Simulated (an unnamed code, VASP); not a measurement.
# Cross-check of YbAs between VASP and the unnamed code, part 2 of 2

Wanted: the spread between two codes on one cell, functional and k mesh. Of the first pair: The cell is taken from a series of runs on this material, whose earlier steps may have relaxed, scaled, displaced or heated it; both programs get it as it stands.

VASP 6.6.1 and the unnamed code.

So far: Set-up; the unnamed code: relaxation of cell and atoms, PBEsol.

### Step 3. VASP: relaxation of cell and atoms, PBEsol

Level of this step: PBEsol, zero-moment start; plane waves and PAW (Yb, As) (VASP).

The same cell, functional, mesh and smearing now go to VASP, with its own data sets.

Lines of VASP's logs that name or quote its potential files are left out.

INCAR

```
SYSTEM = YbAs
PREC = Accurate
ENCUT = 600
EDIFF = 1E-07
NELM = 200
ISMEAR = 0
SIGMA = 0.1
LREAL = .FALSE.
ALGO = Normal
GGA = PS
NBANDS = 21
ISPIN = 2
MAGMOM = 0 0
LASPH = .TRUE.
LMAXMIX = 6
AMIX = 0.2
BMIX = 1E-04
AMIX_MAG = 0.8
BMIX_MAG = 1E-04
LORBIT = 11
LWAVE = .FALSE.
LCHARG = .FALSE.
ISIF = 3
IBRION = 2
NSW = 80
EDIFFG = -0.005
GGA_COMPAT = .FALSE.
NELMIN = 4
KPAR = 2
```

POSCAR

```
YbAs
1.0
    0.0000000000      2.8490000000      2.8490000000
    2.8490000000      0.0000000000      2.8490000000
    2.8490000000      2.8490000000      0.0000000000
Yb As
1 1
Direct
    0.0000000000      0.0000000000      0.0000000000
    0.5000000000      0.5000000000      0.5000000000
```

KPOINTS

```
Automatic mesh
0
Gamma
10 10 10
0 0 0
```

PAW data sets: Yb and As (PBE family, release 64).

Command:

```sh
mpirun -np 2 vasp_std
```

Numbers of over 12 decimals in the logs are rounded to 6 here.

The program printed:

```text
[banner, memory and clock lines left out]
running    2 mpi-ranks, on    1 nodes
 distrk:  each k-point on    1 cores,    2 groups
 distr:  one band on    1 cores,    1 groups

 POSCAR found type information on POSCAR YbAs
 POSCAR found :  2 types and       2 ions
|                                                                             |
|               ----> ADVICE to this user running VASP <----                  |
|                                                                             |
|     You enforced a specific xc type in the INCAR file but a different       |
|     [... a line on the potential file left out ...]
|     I HOPE YOU KNOW WHAT YOU ARE DOING!                                     |
|                                                                             |

 LDA part: xc-table for (Slater+PW92), standard interpolation
 POSCAR, INCAR and KPOINTS ok, starting setup
 FFT: planning ... GRIDC
 FFT: planning ... GRID_SOFT
 FFT: planning ... GRID
 WAVECAR not read
 entering main loop
       N       E                     dE             d eps       ncg     rms          rms(c)
DAV:   1     0.174275628519E+03    0.17428E+03   -0.11215E+04  5410   0.980E+03
DAV:   2     0.143840127223E+02   -0.15989E+03   -0.15244E+03  5256   0.802E+02
DAV:   3    -0.872666855337E+01   -0.23111E+02   -0.22608E+02  5790   0.147E+02
DAV:   4    -0.117690238558E+02   -0.30424E+01   -0.30055E+01  7455   0.391E+01
DAV:   5    -0.120525244530E+02   -0.28350E+00   -0.26633E+00  6526   0.127E+01    0.323E+01
DAV:   6    -0.123249827062E+02   -0.27246E+00   -0.76827E+00  4987   0.112E+02    0.316E+01
DAV:   7    -0.113918991688E+02    0.93308E+00   -0.20259E+00  4884   0.879E+01    0.260E+01
DAV:   8    -0.116388964059E+02   -0.24700E+00   -0.12912E+00  6612   0.447E+01    0.118E+01
DAV:   9    -0.114213751123E+02    0.21752E+00   -0.90191E-01  6225   0.391E+01    0.400E+00
DAV:  10    -0.113970888225E+02    0.24286E-01   -0.78866E-02  7388   0.109E+01    0.414E+00
DAV:  11    -0.114013528264E+02   -0.42640E-02   -0.31878E-02  7402   0.749E+00    0.253E+00
DAV:  12    -0.113992711395E+02    0.20817E-02   -0.62883E-03  7038   0.244E+00    0.182E+00
DAV:  13    -0.113987147173E+02    0.55642E-03   -0.90865E-04  7784   0.910E-01    0.130E+00
DAV:  14    -0.113982994520E+02    0.41527E-03   -0.41702E-04  7086   0.710E-01    0.492E-01
DAV:  15    -0.113981306517E+02    0.16880E-03   -0.28976E-04  7112   0.663E-01    0.319E-01
DAV:  16    -0.113981400053E+02   -0.93536E-05   -0.16089E-04  6523   0.877E-02    0.267E-01
DAV:  17    -0.113981295166E+02    0.10489E-04   -0.11360E-05  7616   0.766E-02    0.212E-01
DAV:  18    -0.113980946041E+02    0.34913E-04   -0.30550E-05  5800   0.320E-01    0.997E-02
DAV:  19    -0.113980906643E+02    0.39398E-05   -0.65656E-06  7691   0.965E-02    0.383E-02
DAV:  20    -0.113980894404E+02    0.12239E-05   -0.21748E-06  6672   0.666E-02    0.192E-02
DAV:  21    -0.113980895111E+02   -0.70636E-07   -0.67761E-07  6022   0.524E-03
   1 F= -.11398090E+02 E0= -.11390118E+02  d E =-.113981E+02  mag=     0.0000
 curvature:   0.00 expect dE= 0.000E+00 dE for cont linesearch  0.000E+00
 trial: gam= 0.00000 g(F)=  0.528E-63 g(S)=  0.176E-03 ort = 0.000E+00 (trialstep = 0.100E+01)
 search vector abs. value=  0.176E-03
 bond charge predicted
       N       E                     dE             d eps       ncg     rms          rms(c)
DAV:   1    -0.114320195119E+02   -0.33930E-01   -0.11707E-01  5584   0.131E+01    0.241E+00
DAV:   2    -0.115006977740E+02   -0.68678E-01   -0.46998E-01  4825   0.370E+01    0.282E+00
DAV:   3    -0.113997049578E+02    0.10099E+00   -0.19762E-01  4962   0.329E+01    0.490E-01
DAV:   4    -0.113990528714E+02    0.65209E-03   -0.47591E-03  5925   0.542E-01    0.351E-01
DAV:   5    -0.113980234991E+02    0.10294E-02   -0.15759E-03  7173   0.660E-01    0.188E-01
DAV:   6    -0.113977499001E+02    0.27360E-03   -0.10259E-03  7355   0.889E-01    0.183E-01
DAV:   7    -0.113978251140E+02   -0.75214E-04   -0.32962E-04  7595   0.162E-01    0.149E-01
DAV:   8    -0.113978653634E+02   -0.40249E-04   -0.70322E-05  7286   0.425E-02    0.127E-01
DAV:   9    -0.113978812394E+02   -0.15876E-04   -0.18868E-05  6985   0.145E-01    0.755E-02
DAV:  10    -0.113978816688E+02   -0.42940E-06   -0.40380E-06  7126   0.322E-02    0.584E-02
DAV:  11    -0.113978817474E+02   -0.78527E-07   -0.60283E-07  6038   0.187E-02
   2 F= -.11397882E+02 E0= -.11389953E+02  d E =0.207764E-03  mag=     0.0000
 trial-energy change:    0.000208  1 .order    0.000127   -0.000176    0.000430
 step:   0.1751(harm=  0.2906)  dis= 0.00000  next Energy=   -11.398104 (dE=-0.150E-04)
 bond charge predicted
       N       E                     dE             d eps       ncg     rms          rms(c)
DAV:   1    -0.114210457899E+02   -0.23164E-01   -0.74710E-02  5580   0.108E+01    0.178E+00
DAV:   2    -0.114665635988E+02   -0.45518E-01   -0.34656E-01  4839   0.348E+01    0.251E+00
DAV:   3    -0.113997465051E+02    0.66817E-01   -0.15516E-01  5158   0.199E+01    0.452E-01
DAV:   4    -0.113986552857E+02    0.10912E-02   -0.27019E-03  6407   0.815E-01    0.282E-01
DAV:   5    -0.113980641614E+02    0.59112E-03   -0.10776E-03  7175   0.684E-01    0.142E-01
DAV:   6    -0.113979831120E+02    0.81049E-04   -0.44886E-04  7512   0.418E-01    0.124E-01
DAV:   7    -0.113980637743E+02   -0.80662E-04   -0.23284E-04  7606   0.153E-01    0.584E-02
DAV:   8    -0.113980618026E+02    0.19717E-05   -0.51283E-05  5900   0.729E-02    0.713E-02
DAV:   9    -0.113980710702E+02   -0.92676E-05   -0.17712E-05  7683   0.732E-02    0.295E-02
DAV:  10    -0.113980706396E+02    0.43065E-06   -0.28716E-06  7009   0.164E-02    0.222E-02
DAV:  11    -0.113980706551E+02   -0.15480E-07   -0.11087E-07  3955   0.328E-03
   3 F= -.11398071E+02 E0= -.11390096E+02  d E =0.188560E-04  mag=     0.0000
 curvature:  -0.14 expect dE=-0.335E-07 dE for cont linesearch -0.335E-07
 trial: gam= 0.00000 g(F)=  0.163E-60 g(S)=  0.237E-06 ort =-0.646E-05 (trialstep = 0.835E+00)
 search vector abs. value=  0.237E-06
 reached required accuracy - stopping structural energy minimisation
```

From OUTCAR (step 3):

```text
ion  position               nearest neighbor table
   1  0.000  0.000  0.000-   2 2.85   2 2.85   2 2.85   2 2.85   2 2.85   2 2.85
   2  0.500  0.500  0.500-   1 2.85   1 2.85   1 2.85   1 2.85   1 2.85   1 2.85

  LATTYP: Found a face centered cubic cell.
 ALAT       =     5.6980000000

 Subroutine GETGRP returns: Found 48 space group operations
 (whereof 48 operations were pure point group operations)

The static configuration has the point symmetry O_h .

 Found     47 irreducible k-points:

   k-points           NKPTS =     47   k-points in BZ     NKDIM =     47   number of bands    NBANDS=     21

   dimension x,y,z NGX =    32 NGY =   32 NGZ =   32
   dimension x,y,z NGXF=    64 NGYF=   64 NGZF=   64

   ENCUT  =  600.0 eV  44.10 Ry    6.64 a.u.   8.05  8.05  8.05*2*pi/ulx,y,z

   NELECT =      29.0000    total number of electrons

 k-points in reciprocal lattice and weights: Automatic mesh
   0.00000000  0.00000000  0.00000000       0.001
   0.10000000  0.00000000  0.00000000       0.008
   0.20000000  0.00000000  0.00000000       0.008
   0.30000000  0.00000000  0.00000000       0.008
   0.40000000  0.00000000  0.00000000       0.008
   0.50000000  0.00000000  0.00000000       0.004
   0.10000000  0.10000000  0.00000000       0.006
   0.20000000  0.10000000  0.00000000       0.024
   0.30000000  0.10000000  0.00000000       0.024
[...]
-0.30000000  0.40000000  0.20000000       0.024
  -0.30000000  0.50000000  0.20000000       0.012

 average (electrostatic) potential at core
       1 -33.7925       2 -50.2511

 E-fermi :   2.7050

 spin component 1
 k-point     1 :       0.0000    0.0000    0.0000
  band No.  band energies     occupation
    ...
      8       1.9920      1.00000
      9       2.3495      1.00000
     10       2.3892      1.00000
     11       2.3892      1.00000
     12       2.3892      1.00000
     13       4.2953      0.00000
     14       4.2953      0.00000
     15       4.2953      0.00000
     16       5.5301      0.00000
     17       5.5301      0.00000
    ...

 k-point     2 :       0.1000    0.0000    0.0000
  band No.  band energies     occupation
    ...
      8       1.9782      1.00000
      9       2.3513      1.00000
     10       2.3814      1.00000
     11       2.3814      1.00000
     12       2.3894      1.00000
     13       3.3853      0.00000
     14       3.7892      0.00000
     15       3.7892      0.00000
     16       5.7727      0.00000
     17       5.7814      0.00000
    ...

 k-point     3 :       0.2000    0.0000    0.0000
  band No.  band energies     occupation
    ...
      9       2.3523      1.00000
     10       2.3629      1.00000
     11       2.3629      1.00000
     12       2.3901      1.00000
     13       2.5894      0.94890
     14       3.0569      0.00000
     15       3.0569      0.00000
     16       5.9264      0.00000
     17       6.3072      0.00000
     18       6.3072      0.00000
    ...

 k-point     4 :       0.3000    0.0000    0.0000
  band No.  band energies     occupation
    ...
     11       2.3431      1.00000
     12       2.3909      1.00000
     13       2.4243      0.99996
     14       2.5634      0.97741
     15       2.5634      0.97741
     16       6.2355      0.00000
     17       7.0757      0.00000
     18       7.0757      0.00000
     19      10.0995      0.00000
     20      10.0995      0.00000
    ...

 k-point     5 :       0.4000    0.0000    0.0000
  band No.  band energies     occupation
    ...
     11       2.3252      1.00000
     12       2.3665      1.00000
     13       2.3665      1.00000
     14       2.3916      1.00000
     15       2.4126      0.99998
     16       6.8169      0.00000
     17       7.9811      0.00000
     18       7.9811      0.00000
     19       9.3086      0.00000
     20      11.1935      0.00000
    ...

 k-point     6 :       0.5000    0.0000    0.0000
  band No.  band energies     occupation
    ...
     11       2.3061      1.00000
     12       2.3354      1.00000
     13       2.3354      1.00000
     14       2.3919      1.00000
     15       2.4140      0.99998
     16       7.3880      0.00000
     17       8.4543      0.00000
     18       8.5241      0.00000
     19       8.5241      0.00000
     20      11.0683      0.00000
    ...

  Total        0.0018096      0.0018096      0.0018096      0.0000000      0.0000000      0.0000000
  in kB        0.0627283      0.0627283      0.0627283      0.0000000      0.0000000      0.0000000
  external PRESSURE =       0.0627283 kB  Pullay stress =       0.0000000 kB

  energy-cutoff  :      600.00
  volume of cell :       46.22
      direct lattice vectors                 reciprocal lattice vectors
    -0.000000000  2.848406382  2.848406382    -0.175536750  0.175536750  0.175536750
     2.848406382 -0.000000000  2.848406382     0.175536750 -0.175536750  0.175536750
     2.848406382  2.848406382  0.000000000     0.175536750  0.175536750 -0.175536750

 POSITION                                       TOTAL-FORCE (eV/Angst)
 -----------------------------------------------------------------------------------
      0.00000      0.00000      0.00000        -0.000000      0.000000     -0.000000
      2.84841      2.84841      2.84841         0.000000     -0.000000      0.000000
 -----------------------------------------------------------------------------------
    total drift:                                0.000000     -0.000000     -0.000000

  FREE ENERGIE OF THE ION-ELECTRON SYSTEM (eV)
  ---------------------------------------------------
  free  energy   TOTEN  =       -11.3980706551 eV

  energy  without entropy=      -11.3821220302  energy(sigma->0) =      -11.39009634

 reached required accuracy - stopping structural energy minimisation

 total charge
# of ion       s       p       d       f       tot
--------------------------------------------------
    1        2.143   6.053   0.517  13.415  22.128
    2        1.222   1.624   0.016   0.000   2.862
--------------------------------------------------
tot          3.365   7.677   0.533  13.415  24.990

 magnetization (x)
# of ion       s       p       d       f       tot
--------------------------------------------------
    1       -0.000  -0.000   0.000   0.000   0.000
    2       -0.000   0.000   0.000   0.000   0.000
--------------------------------------------------
tot         -0.000   0.000   0.000   0.000   0.000

[... 4 further parts left out ...]
```

### Step 4. Comparison

Known differences besides the potentials themselves: the data sets hold 39 valence electrons in the unnamed code (on its default PAW (the set named soft_2) files) and 29 in VASP; the cutoff is 420 eV in the unnamed code and 600 eV in VASP; the unnamed code makes its cores anew for this functional, VASP keeps those of its PBE data sets; the unnamed code adds a Pulay correction to the stress that steers its cell, VASP none. Total energies have different zeros and are not compared.

Both answers:

```csv
quantity,unnamed code,VASP,difference
volume (Å³),46.21,46.22,-0.03 %
"edge a after relaxation, in the typed setting (Å)",4.028,4.028,-0.01 %
```

VASP's last cycles still show a density residual of 2e-03, so its state may not be settled.

### Step 5. The unnamed code: relaxation of cell and atoms, PBE

The relaxed volume is the usual yardstick between codes: in a stiff, nearly cubic crystal its relative difference is about their pressure difference at one cell divided by the bulk modulus.

The two relaxations start from unlike cells of this crystal, so only their ends are compared.

input.yaml

```yaml
crystal:
  lattice:
    - [0.0, 2.849, 2.849]
    - [2.849, 0.0, 2.849]
    - [2.849, 2.849, 0.0]
  atoms:
    - { symbol: Yb, position: [0.0, 0.0, 0.0], spin: 1.0 }
    - { symbol: As, position: [0.5, 0.5, 0.5] }
kpoints:
  mp_grid: { grid: [10, 10, 10] }
hamiltonian:
  xc: pbe
scf:
  occupations: { method: gaussian, width: 0.1 }
output:
  forces: true
  stress: true
  eigenvalues: true
  populations: true
magnetization:
  spin_polarized: true
relax:
  adjacent_minimum: "off"
  f_tol: 0.005
  max_steps: 60
  cell: { stress_tol: 0.03 }
```

Command:

```sh
dft run input.yaml --threads 4 --pin off --max-ram 8192MiB --backend cpu --events-out ev --progress --plain --runs-dir out
```

The program printed:

```text
[...]
Crystal: 2 atoms, lattice volume = 46.250 Å³
Basis set: ecut = 420 eV, 893 PW (Γ), exchange–correlation on 54×54×54 points (8 copies of the dense FFT grid, shifted against one another)
Bands: 24, of which v1, the nominal top of the filled ones, is band 20 counted from 1 (19 counted from 0)
Symmetry: 48 space group operations
[...]
cell:  # Å, volume = 48.9184 Å³
    - [0, 2.902781, 2.902781]
    - [2.902781, 0, 2.902781]
    - [2.902781, 2.902781, 0]
  atoms:
    - { symbol: Yb, position: [0, 0, 0] }
    - { symbol: As, position: [0.500000, 0.500000, 0.500000] }
--- Löwdin populations: 2 sites ---
  site symbol       q [e]    m [muB]
     0     Yb     23.9022     0.0000
     1     As     15.0611     0.0000
  spilling = 0.000939 (of n_electrons = 39.000000)
[key lines of the parts left out:]
SCF converged after 10 iterations
Magnetization: 0.0000 μB (19.5000 up, 19.5000 down)
Free energy (F): -18653.426597 eV
Fermi energy:    11.484254 eV
P = ⅓ Tr σ = 0.0164 GPa (0.164 kbar)
```

Wall time 25 s (4 threads of Arm Neoverse N1, shared host); peak memory 0.45 GiB.

### Step 6. VASP: relaxation of cell and atoms, PBE

Its own start cell and the same functional, mesh and smearing now go to VASP, with its own data sets.

Changes to INCAR since step 3:

```diff
@@ -9,3 +9,3 @@
 ALGO = Normal
-GGA = PS
+GGA = PE
 NBANDS = 21
```

POSCAR

```
YbAs
1.0
    0.0000000000      2.9038249338      2.9038249338
    2.9038249338      0.0000000000      2.9038249338
    2.9038249338      2.9038249338      0.0000000000
Yb As
1 1
Direct
    0.0000000000      0.0000000000      0.0000000000
    0.5000000000      0.5000000000      0.5000000000
```

KPOINTS is that of step 3.

Command:

```sh
mpirun -np 2 vasp_std
```

The program printed:

```text
[banner, memory and clock lines left out]
running    2 mpi-ranks, on    1 nodes
[...]
LDA part: xc-table for (Slater+PW92), standard interpolation
 POSCAR, INCAR and KPOINTS ok, starting setup
[...]
entering main loop
       N       E                     dE             d eps       ncg     rms          rms(c)
DAV:   1     0.175183962271E+03    0.17518E+03   -0.11044E+04  5396   0.959E+03
DAV:   2     0.159389176952E+02   -0.15925E+03   -0.15110E+03  5258   0.810E+02
DAV:   3    -0.785141460616E+01   -0.23790E+02   -0.23269E+02  5879   0.146E+02
DAV:   4    -0.107926042333E+02   -0.29412E+01   -0.29110E+01  7459   0.386E+01
[...]
DAV:  20    -0.105161528708E+02    0.21042E-05   -0.22646E-06  5125   0.762E-02    0.260E-02
DAV:  21    -0.105161526636E+02    0.20725E-06   -0.68956E-07  4639   0.183E-02    0.128E-02
DAV:  22    -0.105161527253E+02   -0.61683E-07   -0.52086E-07  5066   0.481E-03
   1 F= -.10516153E+02 E0= -.10507541E+02  d E =-.105162E+02  mag=    -0.0000
[...]
DAV:  11    -0.105159995172E+02   -0.94042E-08   -0.84927E-07  5896   0.163E-02
   2 F= -.10516000E+02 E0= -.10507423E+02  d E =0.153208E-03  mag=     0.0000
 trial-energy change:    0.000153  1 .order    0.000057   -0.000180    0.000293
 step:   0.1909(harm=  0.3803)  dis= 0.00000  next Energy=   -10.516169 (dE=-0.165E-04)
[...]
N       E                     dE             d eps       ncg     rms          rms(c)
DAV:   1    -0.105393696058E+02   -0.23370E-01   -0.70983E-02  5632   0.107E+01    0.187E+00
DAV:   2    -0.105948256996E+02   -0.55456E-01   -0.37506E-01  4881   0.362E+01    0.286E+00
DAV:   3    -0.105178013854E+02    0.77024E-01   -0.15481E-01  5147   0.204E+01    0.469E-01
DAV:   4    -0.105166790918E+02    0.11223E-02   -0.29445E-03  6481   0.863E-01    0.276E-01
[...]
DAV:   9    -0.105161412050E+02   -0.13640E-04   -0.20518E-05  7776   0.655E-02    0.308E-02
DAV:  10    -0.105161413231E+02   -0.11813E-06   -0.40117E-06  6253   0.181E-02    0.225E-02
DAV:  11    -0.105161414091E+02   -0.86031E-07   -0.50416E-07  5761   0.625E-03
   3 F= -.10516141E+02 E0= -.10507527E+02  d E =0.113162E-04  mag=     0.0000
[...]
reached required accuracy - stopping structural energy minimisation
```

From OUTCAR (step 6):

```text
  Total        0.0034635      0.0034635      0.0034635      0.0000000      0.0000000      0.0000000
  in kB        0.1133920      0.1133920      0.1133920      0.0000000      0.0000000      0.0000000
  external PRESSURE =       0.1133920 kB  Pullay stress =       0.0000000 kB

 POSITION                                       TOTAL-FORCE (eV/Angst)
 -----------------------------------------------------------------------------------
      0.00000      0.00000      0.00000         0.000000      0.000000     -0.000000
      2.90316      2.90316      2.90316        -0.000000     -0.000000      0.000000
 -----------------------------------------------------------------------------------
    total drift:                               -0.000000      0.000000      0.000000

  FREE ENERGIE OF THE ION-ELECTRON SYSTEM (eV)
  ---------------------------------------------------
  free  energy   TOTEN  =       -10.5161414091 eV

  energy  without entropy=      -10.4989132609  energy(sigma->0) =      -10.50752734

 magnetization (x)
# of ion       s       p       d       f       tot
--------------------------------------------------
    1       -0.000  -0.000  -0.000   0.000  -0.000
    2       -0.000   0.000   0.000   0.000  -0.000
--------------------------------------------------
tot         -0.000  -0.000  -0.000   0.000  -0.000

[... 2 parts as in an earlier step ...]

[... 2 further parts left out ...]
[key lines of the parts left out:]
E-fermi :   2.4973
```

### Step 7. Side by side

What differs besides the data sets and the points named for the pairs above, as far as they apply: the data sets hold 39 valence electrons in the unnamed code (on its default PAW (the set named soft_2) files) and 29 in VASP. Total energies have different zeros and are not compared.

The two programs side by side:

```csv
quantity,unnamed code,VASP,difference
volume (Å³),48.92,48.94,-0.04 %
"edge a after relaxation, in the typed setting (Å)",4.105,4.106,-0.01 %
```

VASP's last cycles still show a density residual of 2e-03, so its state may not be settled.

### Step 8. What came out

```json
{
  "difference in volume (relaxation of cell and atoms, PBEsol)": "-0.027 %",
  "difference in volume (relaxation of cell and atoms, PBE)": "-0.039 %"
}
```

**Reading.** The difference in volume is -0.039 % (relaxation of cell and atoms, PBE), within the 1.2 % picked in this series as the mark of a large difference, as far as the stopping tolerances let one tell. The data sets hold unlike numbers of valence electrons (39 in the unnamed code and 29 in VASP), so part of the differences may come from the potentials. How closely two codes agree says nothing of how well the functional describes the real material.

[Lines on the potential files, build, host, timing and source positions are cut from VASP's logs without a mark.]

[Logs are printed without paths, hosts, clocks, repeated set-up lines and the standing remarks that a program may print on its own settings, such as how far it seeks lower states.]

[Hosts, paths, dates, database ids (printed as entryN), source tags and the programs' standing remarks are cut or masked in the printed files.]

[VASP runs that did not converge can be left out without a line of their own.]
